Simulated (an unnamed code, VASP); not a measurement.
# BN: VASP beside the unnamed code

Wanted: the spread between two codes on one cell, functional and k mesh. The cell is taken from a series of runs on this material, whose earlier steps may have relaxed, scaled, displaced or heated it; both programs get it as it stands.

Method: plane waves, with VASP 6.6.1 beside it; LDA, in the unnamed code.

### Step 1. Starting point

The structure is hexagonal, space group P6_3/mmc (No. 194). The conventional cell has a = 2.488 Å, b = 2.488 Å, c = 6.492 Å, α = 90.00°, β = 90.00°, γ = 120.00°. B has 3 N at 1.44 Å nearest. Nearest to N lie 3 B at 1.44 Å. Farther neighbours and most contacts between anions are not listed.

### Step 2. VASP: zone-centre phonons, LDA

Second derivatives magnify differences that forces hide, and they need a tight electronic threshold.

Lines of VASP's logs that name or quote its potential files are left out.

File INCAR:

```
SYSTEM = BN
PREC = Accurate
ENCUT = 600
EDIFF = 1E-08
NELM = 120
ISMEAR = 0
SIGMA = 0.01
LREAL = .FALSE.
ALGO = Normal
GGA = PW92
NBANDS = 14
LORBIT = 11
LWAVE = .FALSE.
LCHARG = .FALSE.
ISIF = 2
IBRION = 8
LEPSILON = .TRUE.
LASPH = .TRUE.
GGA_COMPAT = .FALSE.
EFERMI = MIDGAP
KPAR = 2
```

File POSCAR:

```
BN
1.0
    2.4883378727      0.0000000000      0.0000000000
   -1.2441689363      2.1549638109      0.0000000000
    0.0000000000      0.0000000000      6.4922271632
B N
2 2
Direct
    0.3333333334      0.6666666668      0.2500000000
    0.6666666668      0.3333333334      0.7500000000
    0.3333333334      0.6666666668      0.7500000000
    0.6666666668      0.3333333334      0.2500000000
```

File KPOINTS:

```
Automatic mesh
0
Gamma
12 12 4
0 0 0
```

The projector-augmented-wave data sets are B and N (LDA family, release 64).

Launch:

```bash
$ mpirun -np 2 vasp_std
```

Numbers of over 12 decimals in the logs are rounded to 6 here.

The program printed:

```text
[banner, memory and clock lines left out]
running    2 mpi-ranks, on    1 nodes
 distrk:  each k-point on    1 cores,    2 groups
 distr:  one band on    1 cores,    1 groups

 POSCAR found type information on POSCAR B N
 POSCAR found :  2 types and       4 ions
|                                                                             |
|               ----> ADVICE to this user running VASP <----                  |
|                                                                             |
|     You enforced a specific xc type in the INCAR file but a different       |
|     [... a line on the potential file left out ...]
|     I HOPE YOU KNOW WHAT YOU ARE DOING!                                     |
|                                                                             |

 LDA part: xc-table for (Slater(with rela. corr.)+PW92), standard interpolation
 POSCAR, INCAR and KPOINTS ok, starting setup
 FFT: planning ... GRIDC
 FFT: planning ... GRID_SOFT
 FFT: planning ... GRID
 WAVECAR not read
 entering main loop
       N       E                     dE             d eps       ncg     rms          rms(c)
DAV:   1     0.569075540130E+02    0.56908E+02   -0.89573E+03  1596   0.119E+03
DAV:   2    -0.388284183391E+02   -0.95736E+02   -0.86505E+02  2112   0.244E+02
DAV:   3    -0.426903689289E+02   -0.38620E+01   -0.38363E+01  2112   0.498E+01
DAV:   4    -0.427175711305E+02   -0.27202E-01   -0.27187E-01  1818   0.477E+00
DAV:   5    -0.427178605948E+02   -0.28946E-03   -0.28943E-03  2112   0.463E-01    0.112E+01
DAV:   6    -0.391240233937E+02    0.35938E+01   -0.70997E+00  1812   0.208E+01    0.487E+00
DAV:   7    -0.387518483034E+02    0.37218E+00   -0.47421E-01  2034   0.538E+00    0.297E+00
DAV:   8    -0.386340733384E+02    0.11777E+00   -0.30690E-01  1872   0.392E+00    0.424E-01
DAV:   9    -0.386297812055E+02    0.42921E-02   -0.15251E-02  1818   0.985E-01    0.182E-01
DAV:  10    -0.386297481859E+02    0.33020E-04   -0.59746E-04  1962   0.212E-01    0.248E-02
DAV:  11    -0.386297613377E+02   -0.13152E-04   -0.27826E-05  1860   0.459E-02    0.179E-02
DAV:  12    -0.386297608120E+02    0.52569E-06   -0.67446E-06  1854   0.201E-02    0.119E-03
DAV:  13    -0.386297607995E+02    0.12487E-07   -0.34165E-07  2016   0.433E-03    0.508E-04
DAV:  14    -0.386297608044E+02   -0.49424E-08   -0.33167E-09  1362   0.516E-04
   1 F= -.38629761E+02 E0= -.38629761E+02  d E =0.000000E+00
 Linear response reoptimize wavefunctions to high precision
DAV:   1    -0.386297608045E+02   -0.85265E-10   -0.42825E-10  1338   0.175E-04
 Linear response G [H, r] |phi>, progress :
  Direction:   1
       N       E                     dE             d eps       ncg     rms
RMM:   1    -0.579130143047E+02   -0.57913E+02    0.45678E+01  3405   0.678E+01
RMM:   2    -0.574142572220E+02    0.49876E+00   -0.24991E+00  2648   0.132E+01
RMM:   3    -0.574363415772E+02   -0.22084E-01   -0.21096E-02  2901   0.110E+00
RMM:   4    -0.574370091397E+02   -0.66756E-03   -0.26101E-04  2991   0.133E-01
RMM:   5    -0.574370242438E+02   -0.15104E-04   -0.11740E-05  2976   0.203E-02
RMM:   6    -0.574370249434E+02   -0.69956E-06   -0.46976E-06  2978   0.407E-03
RMM:   7    -0.574370249589E+02   -0.15519E-07   -0.45392E-06  2728   0.182E-03
RMM:   8    -0.574370249637E+02   -0.47819E-08   -0.45272E-06  2145   0.148E-03
RMM:   9    -0.574370249645E+02   -0.80647E-09   -0.44994E-06  1963   0.144E-03
RMM:  10    -0.574370249751E+02   -0.10619E-07   -0.45950E-06  1816   0.144E-03
RMM:  11    -0.574370249754E+02   -0.34395E-09   -0.45562E-06  1744   0.143E-03
 Linear response G [H, r] |phi>, progress :
  Direction:   2
       N       E                     dE             d eps       ncg     rms
RMM:   1    -0.608282840953E+02   -0.60828E+02   -0.15235E+01  3212   0.642E+01
RMM:   2    -0.608557811061E+02   -0.27497E-01   -0.17228E+00  2668   0.110E+01
RMM:   3    -0.608711451964E+02   -0.15364E-01   -0.17276E-02  2840   0.898E-01
RMM:   4    -0.608714499626E+02   -0.30477E-03   -0.21442E-04  2932   0.106E-01
RMM:   5    -0.608714551489E+02   -0.51863E-05   -0.12683E-05  2940   0.154E-02
RMM:   6    -0.608714553461E+02   -0.19719E-06   -0.68483E-06  2930   0.320E-03
RMM:   7    -0.608714553522E+02   -0.61356E-08   -0.67707E-06  2622   0.161E-03
RMM:   8    -0.608714553528E+02   -0.60373E-09   -0.67671E-06  2057   0.138E-03
RMM:   9    -0.608714553527E+02    0.11305E-09   -0.67980E-06  1840   0.136E-03
RMM:  10    -0.608714553741E+02   -0.21412E-07   -0.70110E-06  1717   0.136E-03
RMM:  11    -0.608714553767E+02   -0.25618E-08   -0.60433E-06  1680   0.136E-03
 Linear response G [H, r] |phi>, progress :
  Direction:   3
       N       E                     dE             d eps       ncg     rms
RMM:   1    -0.561885698483E+02   -0.56189E+02    0.10532E+02  2946   0.778E+01
RMM:   2    -0.586697332946E+02   -0.24812E+01   -0.19148E+00  2512   0.968E+00
[...]
RMM:   4    -0.344492771445E+00   -0.35681E-06   -0.35664E-07  2860   0.253E-03
RMM:   5    -0.344492775645E+00   -0.41997E-08   -0.18151E-08  2421   0.356E-04
 change of polarisation eV/A/(eV/A) component  2 :     0.231     0.689    -0.035
 dielectric tensor                  component  2 :     1.198     4.581    -0.182
 Linear response to external field (no local field effect), progress :
  Direction:   3
[...]
Direction:   3
       N       E                     dE             d eps       ncg     rms          rms(c)
RMM:   1    -0.210486336982E+00   -0.21049E+00   -0.54898E-01  3081   0.236E+00
RMM:   2    -0.213377823130E+00   -0.28915E-02   -0.27924E-03  2622   0.340E-01    0.664E-01
RMM:   3    -0.188327533130E+00    0.25050E-01   -0.19357E-02  2403   0.836E-01    0.338E-01
RMM:   4    -0.189005117850E+00   -0.67758E-03   -0.18092E-02  2565   0.780E-01    0.958E-02
RMM:   5    -0.191822269185E+00   -0.28172E-02   -0.41247E-04  2650   0.125E-01    0.892E-03
RMM:   6    -0.191945045935E+00   -0.12278E-03   -0.17460E-05  2745   0.186E-02    0.423E-03
RMM:   7    -0.192031580446E+00   -0.86535E-04   -0.69994E-07  2714   0.440E-03    0.104E-03
RMM:   8    -0.192040957762E+00   -0.93773E-05   -0.94745E-08  2689   0.158E-03    0.302E-04
RMM:   9    -0.192038354016E+00    0.26037E-05   -0.11291E-08  2641   0.486E-04    0.191E-05
RMM:  10    -0.192038520361E+00   -0.16635E-06   -0.49083E-09  1899   0.916E-05    0.927E-06
 change of polarisation eV/A/(eV/A) component  3 :    -0.027    -0.035     0.357
 dielectric tensor                  component  3 :    -0.141    -0.181     2.856
 Linear response DOF=           4
 Linear response progress:
  Degree of freedom:   1/  4
       N       E                     dE             d eps       ncg     rms          rms(c)
RMM:   1    -0.560484811798E-01   -0.56048E-01   -0.68107E-02 14173   0.156E+00
RMM:   2    -0.421906943305E-01    0.13858E-01   -0.10588E-03 10094   0.325E-01    0.221E-01
RMM:   3    -0.418167477719E-01    0.37395E-03    0.91031E-04 10131   0.139E-01    0.121E-01
RMM:   4    -0.421702500823E-01   -0.35350E-03    0.61780E-04  9751   0.143E-01    0.137E-02
RMM:   5    -0.422796853045E-01   -0.10944E-03   -0.43968E-05 10709   0.174E-02    0.144E-03
RMM:   6    -0.422762672095E-01    0.34181E-05   -0.10273E-07 10940   0.157E-03    0.708E-04
RMM:   7    -0.422715990406E-01    0.46682E-05   -0.83914E-07 10562   0.935E-04    0.833E-05
RMM:   8    -0.422721726208E-01   -0.57358E-06   -0.13042E-06 11131   0.191E-04    0.355E-05
RMM:   9    -0.422721635566E-01    0.90642E-08   -0.37317E-07 11209   0.668E-05    0.607E-06
RMM:  10    -0.422721673817E-01   -0.38251E-08   -0.23361E-08 11189   0.436E-05    0.121E-06
 first order change of Fermi-energy  -0.49138E-04
 force on displaced ion       1 direction 1 : -42.939   0.005   0.000
 Born effective charge ion    1 direction 1 :   2.704   0.000   0.000
 Linear response progress:
  Degree of freedom:   2/  4
       N       E                     dE             d eps       ncg     rms          rms(c)
RMM:   1    -0.475387239773E-01   -0.47539E-01    0.43522E-02  3962   0.128E+00
RMM:   2    -0.477927728413E-01   -0.25405E-03   -0.62339E-04  3047   0.164E-01    0.147E-01
RMM:   3    -0.475575964703E-01    0.23518E-03   -0.23500E-04  3013   0.497E-02    0.867E-02
RMM:   4    -0.475105601564E-01    0.47036E-04   -0.39335E-04  3062   0.515E-02    0.768E-03
RMM:   5    -0.474257216856E-01    0.84838E-04   -0.88697E-05  3227   0.130E-02    0.164E-03
RMM:   6    -0.474080783937E-01    0.17643E-04   -0.29469E-06  3354   0.215E-03    0.577E-04
RMM:   7    -0.474057711648E-01    0.23072E-05    0.14436E-06  3409   0.587E-04    0.163E-04
RMM:   8    -0.474060738776E-01   -0.30271E-06   -0.13101E-06  3379   0.234E-04    0.341E-05
RMM:   9    -0.474061226987E-01   -0.48821E-07    0.11801E-08  3459   0.911E-05    0.101E-05
RMM:  10    -0.474061338349E-01   -0.11136E-07   -0.72287E-08  3544   0.623E-05    0.211E-06
RMM:  11    -0.474061363888E-01   -0.25538E-08   -0.30112E-08  3164   0.481E-05    0.478E-07
 first order change of Fermi-energy   0.63968E-04
 force on displaced ion       1 direction 3 :   0.000   0.000 -13.801
 Born effective charge ion    1 direction 3 :   0.000   0.000   0.809
 Linear response progress:
  Degree of freedom:   3/  4
       N       E                     dE             d eps       ncg     rms          rms(c)
RMM:   1    -0.237612395269E+00   -0.23761E+00    0.14348E-01 11795   0.333E+00
RMM:   2    -0.229849872583E+00    0.77625E-02   -0.36706E-03 10167   0.489E-01    0.284E-01
RMM:   3    -0.230680253692E+00   -0.83038E-03   -0.11028E-03  9540   0.222E-01    0.151E-01
RMM:   4    -0.233051147377E+00   -0.23709E-02   -0.10070E-03  9043   0.213E-01    0.254E-02
RMM:   5    -0.233075403839E+00   -0.24256E-04   -0.30823E-05 11087   0.355E-02    0.161E-03
RMM:   6    -0.233079231766E+00   -0.38279E-05   -0.39027E-07 11286   0.300E-03    0.914E-04
RMM:   7    -0.233073993680E+00    0.52381E-05    0.23228E-06 11094   0.757E-04    0.120E-04
RMM:   8    -0.233076392186E+00   -0.23985E-05   -0.45917E-08 10747   0.307E-04    0.225E-05
RMM:   9    -0.233076503281E+00   -0.11109E-06    0.29478E-07 11465   0.150E-04    0.342E-06
RMM:  10    -0.233076446320E+00    0.56960E-07    0.67596E-08 11077   0.112E-04    0.102E-06
RMM:  11    -0.233076447828E+00   -0.15080E-08   -0.87400E-08  9704   0.106E-04    0.274E-07
 first order change of Fermi-energy   0.53988E-04
 force on displaced ion       3 direction 1 : -43.013   0.002   0.000
 Born effective charge ion    3 direction 1 :  -2.705   0.000   0.000
 Linear response progress:
  Degree of freedom:   4/  4
       N       E                     dE             d eps       ncg     rms          rms(c)
RMM:   1    -0.263697214876E+00   -0.26370E+00    0.15437E-01  3505   0.296E+00
RMM:   2    -0.264071904997E+00   -0.37469E-03   -0.12611E-03  3015   0.258E-01    0.197E-01
RMM:   3    -0.264225682340E+00   -0.15378E-03   -0.15779E-03  2881   0.227E-01    0.871E-02
RMM:   4    -0.265244672491E+00   -0.10190E-02   -0.69905E-04  2954   0.151E-01    0.145E-02
RMM:   5    -0.265267185202E+00   -0.22513E-04   -0.20125E-05  3236   0.248E-02    0.312E-03
RMM:   6    -0.265298657192E+00   -0.31472E-04   -0.60080E-08  3312   0.525E-03    0.106E-03
RMM:   7    -0.265281204084E+00    0.17453E-04   -0.31830E-07  3037   0.212E-03    0.129E-04
RMM:   8    -0.265281147389E+00    0.56695E-07   -0.69901E-08  3485   0.406E-04    0.184E-05
RMM:   9    -0.265281423771E+00   -0.27638E-06   -0.66264E-08  3248   0.153E-04    0.957E-06
RMM:  10    -0.265281507932E+00   -0.84161E-07   -0.82035E-08  3527   0.134E-04    0.821E-07
RMM:  11    -0.265281502366E+00    0.55664E-08   -0.52378E-08  2567   0.124E-04    0.406E-07
 first order change of Fermi-energy   0.42801E-04
 force on displaced ion       3 direction 3 :   0.000   0.000 -13.997
 Born effective charge ion    3 direction 3 :  -0.000   0.000  -0.808
 Born effective charges drift removed
 Linear response finished
```

(Part 1 of 3 ends here.)

[Lines on the potential files, build, host, timing and source positions are cut from VASP's logs without a mark.]

[Logs are printed without paths, hosts, clocks, repeated set-up lines and the standing remarks that a program may print on its own settings, such as how far it seeks lower states.]

[Hosts, paths, dates, database ids (printed as entryN), source tags and the programs' standing remarks are cut or masked in the printed files.]

[VASP runs that did not converge can be left out without a line of their own.]
